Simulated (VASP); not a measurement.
# AlOs (Pm-3m) in VASP: a series of runs, part 2 of 2

VASP 6.6.1. Earlier steps stand in the parts before.

## Step 4: Relaxation of cell and atoms, PBEsol, target pressure 1 GPa, at which the enthalpy is minimised

This run uses another cell than the first one, of 13.41 Å³/atom.

Input file INCAR:

```
ALGO = Normal ; EDIFF = 1E-6
EDIFFG = -0.002 ; ENCUT = 600
GGA = PS ; IBRION = 2
ISIF = 3 ; ISMEAR = -1
LASPH = True ; LCHARG = False
LREAL = False ; LWAVE = False
NELM = 100 ; NSW = 100
PREC = Accurate ; PSTRESS = 10.0
SIGMA = 0.08
```

Input file KPOINTS:

```
k-points
0
Gamma
  16 16 16
```

Input file POSCAR:

```
AlOs
1.0
    2.9933022622      0.0000000000      0.0000000000
    0.0000000000      2.9933022622      0.0000000000
    0.0000000000      0.0000000000      2.9933022622
Al Os
1 1
Direct
    0.0000000000      0.0000000000      0.0000000000
    0.5000000000      0.5000000000      0.5000000000
```

Potentials or basis: VASP PAW PBE potentials, release 64 (Al, Os).

The run is started by

```bash
$ cat potpaw_PBE.64/Al/POTCAR potpaw_PBE.64/Os/POTCAR > POTCAR
$ mpirun -np 1 vasp_std > vasp.out
```

OUTCAR:

```text
EDIFF = 1E-6
   EDIFFG = -0.002
   ENCUT = 600
   GGA = PS
   IBRION = 2
   ISIF = 3
   ISMEAR = -1
   LASPH = True
   LREAL = False
   NELM = 100
   NSW = 100
   PREC = Accurate
   PSTRESS = 10.0

 ion  position               nearest neighbor table
   1  0.000  0.000  0.000-   2 2.59   2 2.59   2 2.59   2 2.59   2 2.59   2 2.59   2 2.59   2 2.59

   2  0.500  0.500  0.500-   1 2.59   1 2.59   1 2.59   1 2.59   1 2.59   1 2.59   1 2.59   1 2.59

  LATTYP: Found a simple cubic cell.
 ALAT       =     2.9933022622

  Lattice vectors:

 A1 = (   2.9933022622,   0.0000000000,   0.0000000000)
 A2 = (   0.0000000000,   2.9933022622,   0.0000000000)
 A3 = (   0.0000000000,   0.0000000000,   2.9933022622)

Analysis of symmetry for initial positions (statically):
=====================================================================
 Subroutine PRICEL returns:
 Original cell was already a primitive cell.

 Routine SETGRP: Setting up the symmetry group for a
 simple cubic supercell.

 Subroutine GETGRP returns: Found 48 space group operations
 (whereof 48 operations were pure point group operations)
 out of a pool of 48 trial point group operations.

The static configuration has the point symmetry O_h .

Analysis of symmetry for dynamics (positions and initial velocities):
=====================================================================
 Subroutine PRICEL returns:
 Original cell was already a primitive cell.

 Routine SETGRP: Setting up the symmetry group for a
 simple cubic supercell.

 Subroutine GETGRP returns: Found 48 space group operations
 (whereof 48 operations were pure point group operations)
 out of a pool of 48 trial point group operations.

The dynamic configuration has the point symmetry O_h .

 Subroutine INISYM returns: Found 48 space group operations
 (whereof 48 operations are pure point group operations),
 and found     1 'primitive' translations

----------------------------------------------------------------------------------------

                                     Primitive cell

  volume of cell :      26.8196

  direct lattice vectors                    reciprocal lattice vectors
     2.993302262  0.000000000  0.000000000     0.334079192  0.000000000  0.000000000
     0.000000000  2.993302262  0.000000000     0.000000000  0.334079192  0.000000000
     0.000000000  0.000000000  2.993302262     0.000000000  0.000000000  0.334079192

  length of vectors
     2.993302262  2.993302262  2.993302262     0.334079192  0.334079192  0.334079192

  position of ions in fractional coordinates (direct lattice)
     0.000000000  0.000000000  0.000000000
     0.500000000  0.500000000  0.500000000

  ion indices of the primitive-cell ions
   primitive index   ion index
                 1           1
                 2           2

[... 32 lines left out ...]
  0.250000  0.000000  0.000000      6.000000
  0.312500  0.000000  0.000000      6.000000
[... 16 lines left out ...]
  0.437500  0.125000  0.000000     24.000000
  0.500000  0.125000  0.000000     12.000000
 [... further k-points ...]
   k-points           NKPTS =    165   k-points in BZ     NKDIM =    165   number of bands    NBANDS=      9
   number of dos      NEDOS =    301   number of ions     NIONS =      2
   total plane-waves  NPLWV =  13824
   dimension x,y,z NGX =    24 NGY =   24 NGZ =   24
   dimension x,y,z NGXF=    48 NGYF=   48 NGZF=   48
   ions per type =               1   1
   NGX,Y,Z   is equivalent  to a cutoff of  13.33, 13.33, 13.33 a.u.
   NGXF,Y,Z  is equivalent  to a cutoff of  26.66, 26.66, 26.66 a.u.
 SYSTEM =  unknown system
   PREC   = accura    normal or accurate (medium, high low for compatibility)
   ISTART =      0    job   : 0-new  1-cont  2-samecut
   ICHARG =      2    charge: 1-file 2-atom 10-const
   ISPIN  =      1    spin polarized calculation?
   LNONCOLLINEAR =      F non collinear calculations
   LSORBIT =      F    spin-orbit coupling
   LASPH  =      T    aspherical Exc in radial PAW
   ENCUT  =  600.0 eV  44.10 Ry    6.64 a.u.   5.98  5.98  5.98*2*pi/ulx,y,z
   NELM   =    100;   NELMIN=  2; NELMDL= -5     # of ELM steps
   EDIFF  = 0.1E-05   stopping-criterion for ELM
   LREAL  =      F    real-space projection
   EDIFFG = -.2E-02   stopping-criterion for IOM
   NSW    =    100    number of steps for IOM
   IBRION =      2    ionic relax: 0-MD 1-quasi-New 2-CG
   NFREE  =      1    steps in history (QN), initial steepest desc. (CG)
   ISIF   =      3    stress and relaxation
   ISYM   =      2    0-nonsym 1-usesym 2-fastsym
   POTIM  = 0.5000    time-step for ionic-motion
   TEBEG  =    0.0;   TEEND  =   0.0 temperature during run
   PSTRESS=   10.0 pullay stress
   NELECT =      11.0000    total number of electrons
   NUPDOWN=      -1.0000    fix difference up-down
   EMIN   =  10.00;   EMAX   =-10.00  energy-range for DOS
   EFERMI =   0.00;   METHOD = LEGACY
   ISMEAR =    -1;   SIGMA  =   0.08  broadening in eV -4-tet -1-fermi 0-gaus
   EFERMI_NEDOS =   21; number of points for ismear=-14 and -15
   IALGO  =     38    algorithm
   IMIX   =      4    mixing-type and parameters
     AMIX     =   0.40;   BMIX     =  1.00
     AMIX_MAG =   1.60;   BMIX_MAG =  1.00
  volume/ion in A,a.u.               =      13.41        90.49
  Fermi-wavevector in a.u.,A,eV,Ry     =   1.216340  2.298550 20.129603  1.479484
  Thomas-Fermi vector in A             =   2.351698
   LORBIT       =      0    0 simple, 1 ext, 2 COOP (PROOUT), +10 PAW based schemes
   GGA     = PS    functional components
   LHFCALC =     F    Hartree Fock is set to
   AEXX    =    0.0000 exact exchange contribution
   IVDW    =     0    specifies the selected vdW correction
   LEPSILON=     F    determine dielectric tensor
   LRPA    =     F    only Hartree local field effects (RPA)
 conjugate gradient relaxation of ions
 non-spin polarized calculation
  energy-cutoff  :      600.00
  volume of cell :       26.82
 maximum number of plane-waves:       912
 NGX is ok and might be reduce to    24
   NGX = 11   NGY = 11   NGZ = 11

--------------------------------------- Ionic step        1  -------------------------------------------

 number of electron      11.0000001 magnetization

 Free energy of the ion-electron system (eV)
  ---------------------------------------------------
  ext. energy  EPLUGINS =         0.00000000
  ---------------------------------------------------
  free energy    TOTEN  =       -17.09196210 eV

  energy without entropy =      -17.06326532  energy(sigma->0) =      -17.07761371

------------------------ aborting loop because EDIFF is reached ----------------------------------------

  FORCE on cell =-STRESS in cart. coord.  units (eV):
  Direction    XX          YY          ZZ          XY          YZ          ZX
  --------------------------------------------------------------------------------------
  -------------------------------------------------------------------------------------
  Total        0.0925576      0.0925576      0.0925576      0.0000000     -0.0000000      0.0000000
  in kB        5.5293111      5.5293111      5.5293111      0.0000000     -0.0000000      0.0000000
  external PRESSURE =      -4.4706889 kB  Pullay stress =      10.0000000 kB
[... 63 lines left out ...]
--------------------------------------- Ionic step        3  -------------------------------------------

 number of electron      11.0000001 magnetization

 Free energy of the ion-electron system (eV)
  ---------------------------------------------------
  ext. energy  EPLUGINS =         0.00000000
  ---------------------------------------------------
  free energy    TOTEN  =       -17.09173306 eV

  energy without entropy =      -17.06311331  energy(sigma->0) =      -17.07742319

 E-fermi :   8.9839     XC(G=0): -12.7458

 val. band max:        8.9783258083   @ k =   0.3750   0.3750   0.3125
 cond. band min:       8.9893149398   @ k =   0.5000   0.4375   0.1250
 fundamental gap:      0.0109891316
 Fermi energy:         8.9838530742

 k-point     1 :       0.0000    0.0000    0.0000
  band No.  band energies     occupation
      1      -2.0106      2.00000
      2       4.7427      2.00000
      3       4.7427      2.00000
      4       9.3981      0.01121
      5       9.3981      0.01121
      6       9.3981      0.01121
      7      14.6179      0.00000
      8      14.6179      0.00000
      9      14.6179      0.00000
[... 265 lines left out ...]
 k-point    24 :       0.5000    0.1250    0.0000
  band No.  band energies     occupation
      1       2.0620      2.00000
      2       2.9316      2.00000
      3       5.8466      2.00000
      4       7.0408      2.00000
      5       7.1952      2.00000
      6       9.3466      0.02124
      7      11.5944      0.00000
      8      16.4805      0.00000
      9      17.8870      0.00000

 [... further k-points ...]

------------------------ aborting loop because EDIFF is reached ----------------------------------------

  FORCE on cell =-STRESS in cart. coord.  units (eV):
  Direction    XX          YY          ZZ          XY          YZ          ZX
  --------------------------------------------------------------------------------------
  -------------------------------------------------------------------------------------
  Total        0.1687109      0.1687109      0.1687109     -0.0000000     -0.0000000      0.0000000
  in kB       10.0965158     10.0965158     10.0965158     -0.0000000     -0.0000000      0.0000000
  external PRESSURE =       0.0965158 kB  Pullay stress =      10.0000000 kB
[... 21 lines left out ...]
  energy  without entropy=      -17.0631133145  energy(sigma->0) =      -17.07742319

  enthalpy is  TOTEN    =       -16.9246349431 eV   P V=        0.1670981156

 reached required accuracy - stopping structural energy minimisation
```

Run time: 18 s. Hardware: 1 thread of Intel Xeon 6975P-C (Granite Rapids), shared host; peak memory 0.19 GiB.

What came out:

| Property | Result |
| --- | --- |
| Free energy | -17.0917 eV |
| Relaxed volume | 13.39 Å³/atom |
| Relaxed cell | a = 2.992 Å, b = 2.992 Å, c = 2.992 Å, α = 90.00°, β = 90.00°, γ = 90.00° |
| Space group after relaxing (to 0.1 Å) | Pm-3m (No. 221) |
| Energy change on relaxing (the run minimises the enthalpy) | +0.1 meV/atom |
| Ionic steps | 3 |
| Pressure after relaxing | 1.0 GPa |
| Band gap on the k mesh | zero (an odd number of electrons rules out a gap without spin polarisation) |

The path:
```csv
step,energy change (eV),largest force (eV/Å),pressure (GPa),volume (Å³)
1,0.0000,0.0000,0.55,26.82
2,0.0011,0.0000,1.96,26.67
3,0.0002,0.0000,1.01,26.77
```

Final structure:
```
Al Os
1.0
     2.99153    0.00000    0.00000
     0.00000    2.99153    0.00000
     0.00000    0.00000    2.99153
Al Os
1 1
Cartesian
  0.0000 0.0000 0.0000
  1.4958 1.4958 1.4958
```

Levels at points of the mesh, in eV from the Fermi level:
```tsv
k point	band 4	band 5	band 6	band 7	band 8	band 9
(0.00, 0.00, 0.00)	0.41	0.41	0.41	5.63	5.63	5.63
(0.50, 0.00, 0.00)	-1.86	-1.86	0.76	2.61	7.06	10.56
(0.50, 0.50, 0.00)	-1.88	-1.32	-1.32	2.19	4.46	7.38
(0.50, 0.50, 0.50)	2.28	2.32	2.32	3.51	3.51	3.51
```

Caveat: the cell is relaxed towards a set pressure, so the run minimises the enthalpy, not the energy; the PAW data sets were made with another functional, which shifts forces and pressure a little; spin-orbit coupling is left out, which moves the levels of the heavy elements.

## Step 5: Relaxation of cell and atoms, PBEsol, target pressure 2 GPa, at which the enthalpy is minimised

This run uses another cell than the first one, of 13.41 Å³/atom.

Input file INCAR:

```
SYSTEM = AlOs
ALGO = Normal ; EDIFF = 1E-6
EDIFFG = -0.002 ; ENCUT = 600
GGA = PS ; IBRION = 2
ISIF = 3 ; ISMEAR = -1
LASPH = .TRUE. ; LCHARG = .FALSE.
LREAL = .FALSE. ; LWAVE = .FALSE.
NELM = 60 ; NSW = 100
PREC = Accurate ; PSTRESS = 20.0
SIGMA = 0.08
```

Input file KPOINTS:

```
k-points
0
G
  16 16 16
  0 0 0
```

POSCAR is that of step 4.

The run is started by

```bash
$ cat potpaw_PBE.64/Al/POTCAR potpaw_PBE.64/Os/POTCAR > POTCAR
$ mpirun -np 1 vasp_std > vasp.out
```

Run time: 20 s. Hardware: 1 thread of Intel Xeon 6975P-C (Granite Rapids), shared host; peak memory 0.19 GiB.

The run converged. Its results:

| Quantity | Value |
| --- | --- |
| Free energy | -17.0908 eV |
| Relaxed volume | 13.34 Å³/atom |
| Relaxed cell | a = 2.988 Å, b = 2.988 Å, c = 2.988 Å, α = 90.00°, β = 90.00°, γ = 90.00° |
| Space group after relaxing (to 0.1 Å) | Pm-3m (No. 221) |
| Energy change on relaxing (the run minimises the enthalpy) | +0.6 meV/atom |
| Ionic steps | 3 |
| Pressure after relaxing | 2.0 GPa |
| Band gap on the k mesh | zero (an odd number of electrons rules out a gap without spin polarisation) |

Step by step:
```
step  energy change (eV)  largest force (eV/Å)  pressure (GPa)  volume (Å³)
   1              0.0000                0.0000            0.55        26.82
   2              0.0083                0.0000            5.26        26.35
   3              0.0012                0.0000            2.01        26.67
```

Final structure:
```yaml
crystal:
  lattice:
    - [2.98775, 0.00000, 0.00000]
    - [0.00000, 2.98775, 0.00000]
    - [0.00000, 0.00000, 2.98775]
  atoms:
    - { symbol: Al, position: [0.00000, 0.00000, 0.00000] }
    - { symbol: Os, position: [0.50000, 0.50000, 0.50000] }
```

Levels at points of the mesh, in eV from the Fermi level:
| k point | band 3 | band 4 | band 5 | band 6 | band 7 | band 8 | band 9 |
| --- | --- | --- | --- | --- | --- | --- | --- |
| (0.00, 0.00, 0.00) | -4.27 | 0.42 | 0.42 | 0.42 | 5.65 | 5.65 | 5.65 |
| (0.50, 0.00, 0.00) | -3.35 | -1.87 | -1.87 | 0.76 | 2.63 | 7.05 | 10.58 |
| (0.50, 0.50, 0.00) | -1.88 | -1.88 | -1.33 | -1.33 | 2.21 | 4.48 | 7.43 |
| (0.50, 0.50, 0.50) | -5.32 | 2.30 | 2.34 | 2.34 | 3.51 | 3.51 | 3.51 |

Caveat: the cell is relaxed towards a set pressure, so the run minimises the enthalpy, not the energy; the PAW data sets were made with another functional, which shifts forces and pressure a little; spin-orbit coupling is left out, which moves the levels of the heavy elements.

## Step 6: Relaxation of cell and atoms, PBEsol, target pressure 4 GPa, at which the enthalpy is minimised

This run uses another cell than the first one, of 13.41 Å³/atom.

Input file INCAR:

```
SYSTEM = AlOs
  ALGO = Normal
  EDIFF = 1E-7
  EDIFFG = -0.002
  ENCUT = 600
  GGA = PS
  IBRION = 2
  ISIF = 3
  ISMEAR = -1
  LASPH = .True.
  LCHARG = .False.
  LREAL = .False.
  LWAVE = .False.
  NELM = 80
  NSW = 100
  PREC = Accurate
  PSTRESS = 40.0
  SIGMA = 0.08
```

Input file KPOINTS:

```
k-points
0
Gamma
  16 16 16
  0 0 0
```

POSCAR is that of step 5.

Potentials or basis: VASP PAW PBE potentials, release 64 (Al, Os).

The run is started by

```bash
$ cat potpaw_PBE.64/Al/POTCAR potpaw_PBE.64/Os/POTCAR > POTCAR
$ mpirun -np 1 vasp_std > vasp.out
```

It took 33 s on 1 thread of Intel Xeon 6975P-C (Granite Rapids), shared host; peak memory 0.2 GiB.

Results (log left out):

- Free energy: -17.0871 eV
- Relaxed volume: 13.24 Å³/atom
- Relaxed cell: a = 2.980 Å, b = 2.980 Å, c = 2.980 Å, α = 90.00°, β = 90.00°, γ = 90.00°
- Space group after relaxing (to 0.1 Å): Pm-3m (No. 221)
- Energy change on relaxing (the run minimises the enthalpy): +2.4 meV/atom
- Ionic steps: 6
- Pressure after relaxing: 4.0 GPa
- Band gap on the k mesh: zero (an odd number of electrons rules out a gap without spin polarisation)

Step by step:
```
step  energy change (eV)  largest force (eV/Å)  pressure (GPa)  volume (Å³)
   1              0.0000                0.0000            0.55        26.82
   2              0.0431                0.0000           12.43        25.72
   3              0.0048                0.0000            3.97        26.48
   4              0.0050                0.0000            4.04        26.47
   5              0.0047                0.0000            3.92        26.48
   6              0.0049                0.0000            4.01        26.47
```

Final structure:
```
Al Os
1.0
     2.98031    0.00000    0.00000
     0.00000    2.98031    0.00000
     0.00000    0.00000    2.98031
Al Os
1 1
Cartesian
  0.0000 0.0000 0.0000
  1.4902 1.4902 1.4902
```

Levels at points of the mesh, in eV from the Fermi level:
```csv
k point,band 3,band 4,band 5,band 6,band 7,band 8,band 9
"(0.00, 0.00, 0.00)",-4.31,0.42,0.42,0.42,5.68,5.68,5.68
"(0.50, 0.00, 0.00)",-3.39,-1.89,-1.89,0.77,2.66,7.04,10.61
"(0.50, 0.50, 0.00)",-1.89,-1.89,-1.35,-1.35,2.23,4.53,7.52
"(0.50, 0.50, 0.50)",-5.37,2.34,2.37,2.37,3.53,3.53,3.53
```

Caveat: the cell is relaxed towards a set pressure, so the run minimises the enthalpy, not the energy; the PAW data sets were made with another functional, which shifts forces and pressure a little; spin-orbit coupling is left out, which moves the levels of the heavy elements.

## Step 7: Summary

```csv
task,cell,cutoff (eV),gap on the mesh (eV),pressure (GPa)
single point,"a = 2.989 Å, 2 atoms",520,none,1.5
single point,"a = 2.986 Å, 2 atoms",520,none,2.5
relaxation of cell and atoms,"relaxed to 1 GPa from a = 2.993 Å, 2 atoms",600,none,1.0
relaxation of cell and atoms,"relaxed to 2 GPa from a = 2.993 Å, 2 atoms",600,none,2.0
relaxation of cell and atoms,"relaxed to 4 GPa from a = 2.993 Å, 2 atoms",600,none,4.0
```

Alike in all rows: level PBEsol; potentials or basis VASP PAW PBE potentials, release 64 (Al, Os); no spin polarisation; k mesh 16 × 16 × 16; smearing fermi-dirac 0.08 eV.

Caveats: the PAW data sets were made with another functional, which shifts forces and pressure a little; spin-orbit coupling is left out, which moves the levels of the heavy elements; the cell is relaxed towards a set pressure, so the run minimises the enthalpy, not the energy (at least some runs).

Total energies depend on the potentials used, so only differences within one code and one set of settings carry meaning.
